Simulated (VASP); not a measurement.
# LaS (Fm-3m) in VASP: further runs

Runs on LaS. Level: r2SCAN. Tasks: single point, relaxation of the atoms.

Program: VASP 6.6.1. These are calculated values, not measurements. Logs are shortened: lines on timing, memory, paths and dates and some standing lists are left out, and cuts for length are marked.

### 1 The cell of the first run

The structure is cubic, space group Fm-3m (No. 225). The conventional cell has a = 5.680 Å, b = 5.680 Å, c = 5.680 Å, α = 90.00°, β = 90.00°, γ = 90.00°. Within 3.7 Å of La (site symmetry m-3m) lie 6 S at 2.84 Å. S (site symmetry m-3m) has 6 La at 2.84 Å within 3.7 Å.

### 2 Single point, r2SCAN

POSCAR

```
LaS
1.0
    0.0000000000      2.8400812863      2.8400812863
    2.8400812863      0.0000000000      2.8400812863
    2.8400812863      2.8400812863      0.0000000000
La S
1 1
Direct
    0.0000000000      0.0000000000      0.0000000000
    0.5000000000      0.5000000000      0.5000000000
```

INCAR.step1

```
SYSTEM = LaS
ALGO = Normal ; EDIFF = 1E-4
ENCUT = 520 ; GGA = PE
ISMEAR = -1 ; LASPH = .True.
LCHARG = .False. ; LREAL = .False.
LWAVE = .True. ; NBANDS = 16
NELM = 80 ; PREC = Accurate
SIGMA = 0.05
```

INCAR.step2

```
SYSTEM = LaS
ALGO = Normal ; EDIFF = 1E-7
ENCUT = 520 ; ISIF = 2
ISMEAR = -1 ; ISTART = 1
LASPH = .True. ; LCHARG = .False.
LMIXTAU = .True. ; LREAL = .False.
LWAVE = .False. ; METAGGA = R2SCAN
NBANDS = 16 ; NELM = 80
PREC = Accurate ; SIGMA = 0.05
```

KPOINTS

```
k-points
0
Gamma
  11 11 11
  0 0 0
```

Potentials or basis: VASP PAW PBE potentials, release 64 (La, S).

Launch:

```sh
cat potpaw_PBE.64/La/POTCAR potpaw_PBE.64/S/POTCAR > POTCAR
cp INCAR.step1 INCAR
mpirun -np 1 vasp_std > vasp.out
cp INCAR.step2 INCAR
mpirun -np 1 vasp_std > vasp.out
```

OUTCAR:

```text
SYSTEM = LaS
   EDIFF = 1E-7
   ENCUT = 520
   ISIF = 2
   ISMEAR = -1
   ISTART = 1
   LASPH = .True.
   LREAL = .False.
   METAGGA = R2SCAN
   NELM = 80
   PREC = Accurate

 ion  position               nearest neighbor table
   1  0.000  0.000  0.000-   2 2.84   2 2.84   2 2.84   2 2.84   2 2.84   2 2.84
   2  0.500  0.500  0.500-   1 2.84   1 2.84   1 2.84   1 2.84   1 2.84   1 2.84

  LATTYP: Found a face centered cubic cell.
 ALAT       =     5.6801625726

  Lattice vectors:

 A1 = (   0.0000000000,   2.8400812863,   2.8400812863)
 A2 = (   2.8400812863,   0.0000000000,   2.8400812863)
 A3 = (   2.8400812863,   2.8400812863,   0.0000000000)

Analysis of symmetry for initial positions (statically):
=====================================================================
 Subroutine PRICEL returns:
 Original cell was already a primitive cell.

 Routine SETGRP: Setting up the symmetry group for a
 face centered cubic supercell.

 Subroutine GETGRP returns: Found 48 space group operations
 (whereof 48 operations were pure point group operations)
 out of a pool of 48 trial point group operations.

The static configuration has the point symmetry O_h .

Analysis of symmetry for dynamics (positions and initial velocities):
=====================================================================
 Subroutine PRICEL returns:
 Original cell was already a primitive cell.

 Routine SETGRP: Setting up the symmetry group for a
 face centered cubic supercell.

 Subroutine GETGRP returns: Found 48 space group operations
 (whereof 48 operations were pure point group operations)
 out of a pool of 48 trial point group operations.

The dynamic configuration has the point symmetry O_h .

 Subroutine INISYM returns: Found 48 space group operations
 (whereof 48 operations are pure point group operations),
 and found     1 'primitive' translations

----------------------------------------------------------------------------------------

                                     Primitive cell

  volume of cell :      45.8165

  direct lattice vectors                    reciprocal lattice vectors
     0.000000000  2.840081286  2.840081286    -0.176051299  0.176051299  0.176051299
     2.840081286  0.000000000  2.840081286     0.176051299 -0.176051299  0.176051299
     2.840081286  2.840081286  0.000000000     0.176051299  0.176051299 -0.176051299

  length of vectors
     4.016481473  4.016481473  4.016481473     0.304929795  0.304929795  0.304929795

  position of ions in fractional coordinates (direct lattice)
     0.000000000  0.000000000  0.000000000
[... 79 lines left out ...]
   LREAL  =      F    real-space projection
   EDIFFG = 0.1E-05   stopping-criterion for IOM
   NSW    =      0    number of steps for IOM
   IBRION =     -1    ionic relax: 0-MD 1-quasi-New 2-CG
   NFREE  =      0    steps in history (QN), initial steepest desc. (CG)
   ISIF   =      2    stress and relaxation
   ISYM   =      2    0-nonsym 1-usesym 2-fastsym
   POTIM  = 0.5000    time-step for ionic-motion
   TEBEG  =    0.0;   TEEND  =   0.0 temperature during run
   PSTRESS=    0.0 pullay stress
   NELECT =      17.0000    total number of electrons
   NUPDOWN=      -1.0000    fix difference up-down
   EMIN   =  10.00;   EMAX   =-10.00  energy-range for DOS
   EFERMI =   0.00;   METHOD = LEGACY
   ISMEAR =    -1;   SIGMA  =   0.05  broadening in eV -4-tet -1-fermi 0-gaus
   EFERMI_NEDOS =   21; number of points for ismear=-14 and -15
   IALGO  =     38    algorithm
   IMIX   =      4    mixing-type and parameters
     AMIX     =   0.40;   BMIX     =  1.00
     AMIX_MAG =   1.60;   BMIX_MAG =  1.00
  volume/ion in A,a.u.               =      22.91       154.59
  Fermi-wavevector in a.u.,A,eV,Ry     =   1.176387  2.223050 18.828930  1.383887
  Thomas-Fermi vector in A             =   2.312752
   LORBIT       =      0    0 simple, 1 ext, 2 COOP (PROOUT), +10 PAW based schemes
   METAGGA = R2SCAN    functional components
   LHFCALC =     F    Hartree Fock is set to
   AEXX    =    0.0000 exact exchange contribution
   IVDW    =     0    specifies the selected vdW correction
   LEPSILON=     F    determine dielectric tensor
   LRPA    =     F    only Hartree local field effects (RPA)
 non-spin polarized calculation
  energy-cutoff  :      520.00
  volume of cell :       45.82
 maximum number of plane-waves:      1252
 NGX is ok and might be reduce to    30
   NGX = 15   NGY = 15   NGZ = 15

 number of electron      17.0000001 magnetization

 Free energy of the ion-electron system (eV)
  ---------------------------------------------------
  ext. energy  EPLUGINS =         0.00000000
  ---------------------------------------------------
  free energy    TOTEN  =       -42.47266533 eV

  energy without entropy =      -42.46463928  energy(sigma->0) =      -42.46865230

 E-fermi :  10.0342     XC(G=0): -11.0444

 val. band max:       10.0321011868   @ k =   0.4545   0.1818   0.0000
 cond. band min:      10.0582712461   @ k =  -0.4545   0.2727   0.0909
 fundamental gap:      0.0261700594
 Fermi energy:        10.0341702817

 k-point     1 :       0.0000    0.0000    0.0000
  band No.  band energies     occupation
      1     -24.0505      2.00000
      2      -7.0988      2.00000
      3      -7.0988      2.00000
      4      -7.0988      2.00000
      5      -4.8522      2.00000
      6       6.3708      2.00000
[... 433 lines left out ...]
      3      -7.3470      2.00000
      4      -7.1084      2.00000
      5      -3.5127      2.00000
      6       4.4391      2.00000
[... 8 lines left out ...]
     15      12.7956      0.00000
     16      13.0785      0.00000

 [... further k-points ...]

------------------------ aborting loop because EDIFF is reached ----------------------------------------

  FORCE on cell =-STRESS in cart. coord.  units (eV):
  Direction    XX          YY          ZZ          XY          YZ          ZX
  --------------------------------------------------------------------------------------
  -------------------------------------------------------------------------------------
  Total        3.2057250      3.2057250      3.2057250      0.0000000     -0.0000000      0.0000000
  in kB      112.1023061    112.1023061    112.1023061      0.0000000     -0.0000000      0.0000000
  external PRESSURE =     112.1023061 kB  Pullay stress =       0.0000000 kB

 VOLUME and BASIS-vectors are now :
 -----------------------------------------------------------------------------
  energy-cutoff  :      520.00
  volume of cell :       45.82
      direct lattice vectors                 reciprocal lattice vectors
     0.000000000  2.840081286  2.840081286    -0.176051299  0.176051299  0.176051299
     2.840081286  0.000000000  2.840081286     0.176051299 -0.176051299  0.176051299
     2.840081286  2.840081286  0.000000000     0.176051299  0.176051299 -0.176051299

 POSITION                                       TOTAL-FORCE (eV/Angst)
 -----------------------------------------------------------------------------------
      0.00000      0.00000      0.00000        -0.000000     -0.000000      0.000000
      2.84008      2.84008      2.84008         0.000000      0.000000     -0.000000
 -----------------------------------------------------------------------------------
    total drift:                                0.000000      0.000000     -0.000000

  FREE ENERGIE OF THE ION-ELECTRON SYSTEM (eV)
  ---------------------------------------------------
  free  energy   TOTEN  =       -42.4726653342 eV

  energy  without entropy=      -42.4646392756  energy(sigma->0) =      -42.46865230
```

OUTCAR.step1:

```text
SYSTEM = LaS
   EDIFF = 1E-4
   ENCUT = 520
   GGA = PE
   ISMEAR = -1
   LASPH = .True.
   LREAL = .False.
[... 676 lines left out ...]
      0.00000      0.00000      0.00000         0.000000      0.000000      0.000000
      2.84008      2.84008      2.84008        -0.000000      0.000000     -0.000000
 -----------------------------------------------------------------------------------
    total drift:                               -0.000000      0.000000      0.000000

  FREE ENERGIE OF THE ION-ELECTRON SYSTEM (eV)
  ---------------------------------------------------
  free  energy   TOTEN  =       -13.2031110829 eV

  energy  without entropy=      -13.1947025781  energy(sigma->0) =      -13.19890683
```

Wall time 2.8 min (1 thread of Intel Xeon Platinum 8488C (Sapphire Rapids), shared host); peak memory 0.21 GiB.

Results:

```
Free energy            : -42.4727 eV
Pressure               : 11.2 GPa
Band gap on the k mesh : zero (an odd number of electrons rules out a gap without spin polarisation)
```

Levels at points of the mesh, in eV from the Fermi level:
| k point | band 5 | band 6 | band 7 | band 8 | band 9 | band 10 | band 11 | band 12 |
| --- | --- | --- | --- | --- | --- | --- | --- | --- |
| (0.00, 0.00, 0.00) | -14.89 | -3.66 | -3.66 | -3.66 | 0.18 | 0.18 | 0.18 | 1.30 |

Caveat: the cell stands under pressure; the PAW data sets were made with another functional, which shifts forces and pressure a little; spin-orbit coupling is left out, which moves the levels of the heavy elements.

### 3 Relaxation of the atoms, r2SCAN

POSCAR is that of step 2.

INCAR.step1

```
  PREC = Accurate
  ENCUT = 520
  ISMEAR = -1
  SIGMA = 0.05
  LREAL = False
  LASPH = True
  NELM = 60
  GGA = PE
  ALGO = Normal
  EDIFF = 1E-4
  LWAVE = True
  LCHARG = False
```

INCAR.step2

```
  PREC = Accurate
  ENCUT = 520
  EDIFF = 1E-6
  ISMEAR = -1
  SIGMA = 0.05
  LREAL = False
  LASPH = True
  NELM = 60
  ALGO = Normal
  ISIF = 2
  LWAVE = False
  LCHARG = False
  METAGGA = R2SCAN
  LMIXTAU = True
  IBRION = 2
  NSW = 50
  EDIFFG = -0.01
  ISTART = 1
```

KPOINTS

```
Automatic mesh
0
Gamma
  11 11 11
```

Potentials or basis: VASP PAW PBE potentials, release 64 (La, S).

Launch:

```sh
cat potpaw_PBE.64/La/POTCAR potpaw_PBE.64/S/POTCAR > POTCAR
cp INCAR.step1 INCAR
mpirun -np 1 vasp_std > vasp.out
cp INCAR.step2 INCAR
mpirun -np 1 vasp_std > vasp.out
```

Run time: 2 min. Hardware: 1 thread of Intel Xeon Platinum 8488C (Sapphire Rapids), shared host; peak memory 0.21 GiB.

Results (log left out):

```
Free energy             : -42.4727 eV
Pressure after relaxing : 11.2 GPa
Band gap on the k mesh  : zero (an odd number of electrons rules out a gap without spin polarisation)
```

Final structure:
```yaml
crystal:
  lattice:
    - [0.00000, 2.84008, 2.84008]
    - [2.84008, 0.00000, 2.84008]
    - [2.84008, 2.84008, 0.00000]
  atoms:
    - { symbol: La, position: [0.00000, 0.00000, 0.00000] }
    - { symbol: S, position: [0.50000, 0.50000, 0.50000] }
```

Levels at points of the mesh, in eV from the Fermi level:
```csv
k point,band 4,band 5,band 6,band 7,band 8,band 9,band 10,band 11,band 12
"(0.00, 0.00, 0.00)",-17.13,-14.89,-3.66,-3.66,-3.66,0.18,0.18,0.18,1.30
```

Caveat: the relaxation stopped at its first step, so nothing moved; the PAW data sets were made with another functional, which shifts forces and pressure a little; spin-orbit coupling is left out, which moves the levels of the heavy elements.

The gap in the log of VASP goes by the Fermi energy; the results here count the filled bands.